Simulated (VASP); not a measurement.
# YPt2 (Fd-3m) in VASP: notebook, part 2 of 2

VASP 6.6.1.

### Step 3. Single point, PBEsol

This run uses another cell than the first one, of 17.78 Å³/atom.

File INCAR:

```
ALGO = Normal ; EDIFF = 1E-6
ENCUT = 520 ; GGA = PS
ISIF = 2 ; ISMEAR = 0
LASPH = T ; LCHARG = F
LREAL = F ; LWAVE = F
NBANDS = 40 ; NELM = 60
PREC = Accurate ; SIGMA = 0.15
```

File KPOINTS:

```
k-points
0
Gamma
  5 5 5
```

File POSCAR:

```
YPt2
1.0
    0.0000000000      3.7642795314      3.7642795314
    3.7642795314      0.0000000000      3.7642795314
    3.7642795314      3.7642795314      0.0000000000
Y Pt
2 4
Direct
    0.0000000000      0.0000000000      0.0000000000
    0.2500000000      0.2500000000      0.2500000000
    0.6250000000      0.6250000000      0.6250000000
    0.1250000000      0.6250000000      0.6250000000
    0.6250000000      0.6250000000      0.1250000000
    0.6250000000      0.1250000000      0.6250000000
```

Potentials or basis: VASP PAW PBE potentials, release 64 (Y_sv, Pt).

Started as:

```sh
cat potpaw_PBE.64/Y_sv/POTCAR potpaw_PBE.64/Pt/POTCAR > POTCAR
mpirun -np 1 vasp_std > vasp.out
```

OUTCAR:

```text
EDIFF = 1E-6
   ENCUT = 520
   GGA = PS
   ISIF = 2
   ISMEAR = 0
   LASPH = T
   LREAL = F
   NELM = 60
   PREC = Accurate

 ion  position               nearest neighbor table
   1  0.000  0.000  0.000-   3 3.12   5 3.12   3 3.12   5 3.12   4 3.12   6 3.12   4 3.12   6 3.12
                             6 3.12   3 3.12   5 3.12   4 3.12   2 3.26   2 3.26   2 3.26   2 3.26
   2  0.250  0.250  0.250-   4 3.12   6 3.12   4 3.12   6 3.12   3 3.12   5 3.12   3 3.12   5 3.12
                             3 3.12   5 3.12   4 3.12   6 3.12   1 3.26   1 3.26   1 3.26   1 3.26
   3  0.625  0.625  0.625-   4 2.66   5 2.66   6 2.66   5 2.66   6 2.66   4 2.66   1 3.12   2 3.12
                             1 3.12   2 3.12   1 3.12   2 3.12
   4  0.125  0.625  0.625-   3 2.66   5 2.66   6 2.66   3 2.66   5 2.66   6 2.66   2 3.12   2 3.12
                             1 3.12   1 3.12   2 3.12   1 3.12
   5  0.625  0.625  0.125-   3 2.66   3 2.66   4 2.66   6 2.66   6 2.66   4 2.66   1 3.12   2 3.12
                             1 3.12   2 3.12   1 3.12   2 3.12
   6  0.625  0.125  0.625-   3 2.66   5 2.66   3 2.66   4 2.66   5 2.66   4 2.66   2 3.12   2 3.12
                             1 3.12   1 3.12   1 3.12   2 3.12

  LATTYP: Found a face centered cubic cell.
 ALAT       =     7.5285590628

  Lattice vectors:

 A1 = (   0.0000000000,   3.7642795314,   3.7642795314)
 A2 = (   3.7642795314,   0.0000000000,   3.7642795314)
 A3 = (   3.7642795314,   3.7642795314,   0.0000000000)

Analysis of symmetry for initial positions (statically):
=====================================================================
 Subroutine PRICEL returns:
 Original cell was already a primitive cell.

 Routine SETGRP: Setting up the symmetry group for a
 face centered cubic supercell.

 Subroutine GETGRP returns: Found 48 space group operations
 (whereof 24 operations were pure point group operations)
 out of a pool of 48 trial point group operations.

The static configuration has the point symmetry T_d .
 The point group associated with its full space group is O_h .

[... 129 lines left out ...]
  Thomas-Fermi vector in A             =   2.492359
   LORBIT       =      0    0 simple, 1 ext, 2 COOP (PROOUT), +10 PAW based schemes
   GGA     = PS    functional components
   LHFCALC =     F    Hartree Fock is set to
   AEXX    =    0.0000 exact exchange contribution
   IVDW    =     0    specifies the selected vdW correction
   LEPSILON=     F    determine dielectric tensor
   LRPA    =     F    only Hartree local field effects (RPA)
 non-spin polarized calculation
 Gauss-broadening in eV      SIGMA  =   0.15
  energy-cutoff  :      520.00
  volume of cell :      106.68
 maximum number of plane-waves:      2881
   NGX = 19   NGY = 19   NGZ = 19

 number of electron      62.0000006 magnetization

 Free energy of the ion-electron system (eV)
  ---------------------------------------------------
  ext. energy  EPLUGINS =         0.00000000
  ---------------------------------------------------
  free energy    TOTEN  =       -48.16962973 eV

  energy without entropy =      -48.15265474  energy(sigma->0) =      -48.16114223

 E-fermi :   8.6782     XC(G=0): -12.4699

 val. band max:        8.5272449599   @ k =   0.2000   0.2000   0.0000
 cond. band min:       8.7435178490   @ k =   0.4000   0.4000   0.0000
 fundamental gap:      0.2162728891
 Fermi energy:         8.6781911257

 k-point     1 :       0.0000    0.0000    0.0000
  band No.  band energies     occupation
      1     -33.9392      2.00000
      2     -33.7988      2.00000
      3     -14.1518      2.00000
      4     -14.1518      2.00000
      5     -14.1518      2.00000
      6     -13.7701      2.00000
[... 419 lines left out ...]
     39      12.5848      0.00000
     40      13.1874      0.00000

------------------------ aborting loop because EDIFF is reached ----------------------------------------

  FORCE on cell =-STRESS in cart. coord.  units (eV):
  Direction    XX          YY          ZZ          XY          YZ          ZX
  --------------------------------------------------------------------------------------
  -------------------------------------------------------------------------------------
  Total        3.0740298      3.0740298      3.0740298      0.0000000     -0.0000000      0.0000000
  in kB       46.1682126     46.1682126     46.1682126      0.0000000     -0.0000000      0.0000000
  external PRESSURE =      46.1682126 kB  Pullay stress =       0.0000000 kB

 VOLUME and BASIS-vectors are now :
 -----------------------------------------------------------------------------
  energy-cutoff  :      520.00
  volume of cell :      106.68
      direct lattice vectors                 reciprocal lattice vectors
     0.000000000  3.764279531  3.764279531    -0.132827543  0.132827543  0.132827543
     3.764279531  0.000000000  3.764279531     0.132827543 -0.132827543  0.132827543
     3.764279531  3.764279531  0.000000000     0.132827543  0.132827543 -0.132827543

 POSITION                                       TOTAL-FORCE (eV/Angst)
 -----------------------------------------------------------------------------------
      0.00000      0.00000      0.00000         0.000000     -0.000000     -0.000000
      1.88214      1.88214      1.88214        -0.000000      0.000000      0.000000
      4.70535      4.70535      4.70535         0.000000     -0.000000      0.000000
      4.70535      2.82321      2.82321         0.000000     -0.000000     -0.000000
      2.82321      2.82321      4.70535         0.000000     -0.000000     -0.000000
      2.82321      4.70535      2.82321         0.000000     -0.000000     -0.000000
 -----------------------------------------------------------------------------------
    total drift:                                0.000000      0.000000      0.000000

  FREE ENERGIE OF THE ION-ELECTRON SYSTEM (eV)
  ---------------------------------------------------
  free  energy   TOTEN  =       -48.1696297279 eV

  energy  without entropy=      -48.1526547389  energy(sigma->0) =      -48.16114223
```

OSZICAR:

```text
N       E                     dE             d eps       ncg     rms          rms(c)
DAV:   1     0.372762722662E+03    0.37276E+03   -0.31771E+04   800   0.154E+03
DAV:   2    -0.295932671959E+02   -0.40236E+03   -0.38013E+03   880   0.354E+02
DAV:   3    -0.502884852961E+02   -0.20695E+02   -0.20148E+02  1224   0.611E+01
DAV:   4    -0.510856156415E+02   -0.79713E+00   -0.79528E+00  1136   0.101E+01
DAV:   5    -0.510983739409E+02   -0.12758E-01   -0.12758E-01  1096   0.128E+00    0.551E+01
DAV:   6    -0.488503248241E+02    0.22480E+01   -0.65347E+00   896   0.138E+01    0.259E+01
DAV:   7    -0.484089692411E+02    0.44136E+00   -0.23449E+00  1000   0.698E+00    0.177E+01
DAV:   8    -0.481816115064E+02    0.22736E+00   -0.10737E+00  1064   0.538E+00    0.387E+00
DAV:   9    -0.481708733994E+02    0.10738E-01   -0.93044E-02   856   0.162E+00    0.182E+00
DAV:  10    -0.481695753008E+02    0.12981E-02   -0.65795E-03  1120   0.303E-01    0.241E-01
DAV:  11    -0.481697349979E+02   -0.15970E-03   -0.10233E-03   920   0.178E-01    0.378E-01
DAV:  12    -0.481696285804E+02    0.10642E-03   -0.24202E-04   904   0.812E-02    0.114E-02
DAV:  13    -0.481696305266E+02   -0.19463E-05   -0.18414E-05  1072   0.184E-02    0.469E-02
DAV:  14    -0.481696294691E+02    0.10575E-05   -0.21760E-06   784   0.714E-03    0.268E-03
DAV:  15    -0.481696297279E+02   -0.25881E-06   -0.27955E-07   504   0.289E-03
   1 F= -.48169630E+02 E0= -.48161142E+02  d E =-.169750E-01
```

Wall time 52 s (1 thread of Intel Xeon Platinum 8488C (Sapphire Rapids), shared host); peak memory 0.26 GiB.

What came out:

```yaml
Free_energy: -48.1696 eV
Pressure: 4.6 GPa
Band_gap_on_the_k_mesh: zero (bands 31 and 32 overlap by 0.73 eV)
```

Levels at points of the mesh, in eV from the Fermi level:
```tsv
k point	band 28	band 29	band 30	band 31	band 32	band 33	band 34	band 35
(0.00, 0.00, 0.00)	-1.15	-0.44	-0.44	-0.44	0.53	0.66	0.66	0.66
```

Caveat: the cell stands under pressure; the PAW data sets were made with another functional, which shifts forces and pressure a little; spin-orbit coupling is left out, which moves the levels of the heavy elements.

### Step 4. Single point, PBEsol

This run uses another cell than the first one, of 18.05 Å³/atom.

File INCAR:

```
SYSTEM = YPt2
  ALGO = Normal
  EDIFF = 1E-6
  ENCUT = 520
  GGA = PS
  ISIF = 2
  ISMEAR = 0
  LASPH = .TRUE.
  LCHARG = .FALSE.
  LREAL = .FALSE.
  LWAVE = .FALSE.
  NBANDS = 40
  NELM = 80
  PREC = Accurate
  SIGMA = 0.15
```

File KPOINTS:

```
k-points
0
G
  5 5 5
  0 0 0
```

POSCAR, as its differences from that of step 3:

```diff
@@ -2,5 +2,5 @@
 1.0
-    0.0000000000      3.7642795314      3.7642795314
-    3.7642795314      0.0000000000      3.7642795314
-    3.7642795314      3.7642795314      0.0000000000
+    0.0000000000      3.7830128671      3.7830128671
+    3.7830128671      0.0000000000      3.7830128671
+    3.7830128671      3.7830128671      0.0000000000
 Y Pt
```

Started as:

```sh
cat potpaw_PBE.64/Y_sv/POTCAR potpaw_PBE.64/Pt/POTCAR > POTCAR
mpirun -np 1 vasp_std > vasp.out
```

It took 50 s on 1 thread of Intel Xeon Platinum 8488C (Sapphire Rapids), shared host; peak memory 0.26 GiB.

Results (log left out):

```yaml
Free_energy: -48.2015 eV
Pressure: 1.6 GPa
Band_gap_on_the_k_mesh: zero (bands 31 and 32 overlap by 0.73 eV)
```

Levels at points of the mesh, in eV from the Fermi level:
```tsv
k point	band 27	band 28	band 29	band 30	band 31	band 32	band 33	band 34	band 35	band 36
(0.00, 0.00, 0.00)	-1.10	-1.10	-0.43	-0.43	-0.43	0.53	0.63	0.63	0.63	2.01
```

Caveat: the PAW data sets were made with another functional, which shifts forces and pressure a little; spin-orbit coupling is left out, which moves the levels of the heavy elements.

### Step 5. Single point, PBEsol

This run uses another cell than the first one, of 18.24 Å³/atom.

File INCAR:

```
SYSTEM = YPt2
PREC     = Accurate       ! precision mode
ENCUT    = 520            ! plane-wave cutoff, eV
EDIFF    = 1E-6           ! SCF threshold, eV
ISMEAR   = 0              ! smearing method
SIGMA    = 0.15           ! smearing width, eV
LREAL    = .False.        ! projectors in reciprocal space
LASPH    = .True.         ! aspherical terms in the spheres
NELM     = 80             ! most SCF steps
ALGO     = Normal         ! electronic algorithm
ISIF     = 2              ! what is computed and relaxed
LWAVE    = .False.        ! write WAVECAR
LCHARG   = .False.        ! write CHGCAR
GGA      = PS             ! functional
NBANDS   = 40             ! bands
```

File KPOINTS:

```
Automatic mesh
0
Gamma
  5 5 5
  0 0 0
```

POSCAR, as its differences from that of step 4:

```diff
@@ -2,5 +2,5 @@
 1.0
-    0.0000000000      3.7830128671      3.7830128671
-    3.7830128671      0.0000000000      3.7830128671
-    3.7830128671      3.7830128671      0.0000000000
+    0.0000000000      3.7963834160      3.7963834160
+    3.7963834160      0.0000000000      3.7963834160
+    3.7963834160      3.7963834160      0.0000000000
 Y Pt
```

Started as:

```sh
cat potpaw_PBE.64/Y_sv/POTCAR potpaw_PBE.64/Pt/POTCAR > POTCAR
mpirun -np 1 vasp_std > vasp.out
```

It took 53 s on 1 thread of Intel Xeon Platinum 8488C (Sapphire Rapids), shared host; peak memory 0.26 GiB.

It converged, with:

| Property | Result |
| --- | --- |
| Free energy | -48.2066 eV |
| Pressure | -0.3 GPa |
| Band gap on the k mesh | zero (bands 31 and 32 overlap by 0.73 eV) |

Levels at points of the mesh, in eV from the Fermi level:
| k point | band 28 | band 29 | band 30 | band 31 | band 32 | band 33 | band 34 | band 35 |
| --- | --- | --- | --- | --- | --- | --- | --- | --- |
| (0.00, 0.00, 0.00) | -1.07 | -0.42 | -0.42 | -0.42 | 0.54 | 0.60 | 0.60 | 0.60 |

Caveat: the PAW data sets were made with another functional, which shifts forces and pressure a little; spin-orbit coupling is left out, which moves the levels of the heavy elements.

### Step 6. The runs side by side

```csv
cell,gap on the mesh (eV),pressure (GPa)
"a = 5.283 Å, angles 60.0°, 6 atoms",none,9.6
"a = 5.323 Å, angles 60.0°, 6 atoms",none,4.6
"a = 5.350 Å, angles 60.0°, 6 atoms",none,1.6
"a = 5.369 Å, angles 60.0°, 6 atoms",none,-0.3
```

Alike in all rows: task single point; level PBEsol; potentials or basis VASP PAW PBE potentials, release 64 (Y_sv, Pt); no spin polarisation; k mesh 5 × 5 × 5; cutoff (eV) 520; smearing gaussian 0.15 eV.

Caveats: the PAW data sets were made with another functional, which shifts forces and pressure a little; spin-orbit coupling is left out, which moves the levels of the heavy elements; the cell stands under pressure (at least some runs).

Absolute energies hang on the potentials; compare differences alone.

The gap in the log of VASP goes by the Fermi energy; the results here count the filled bands.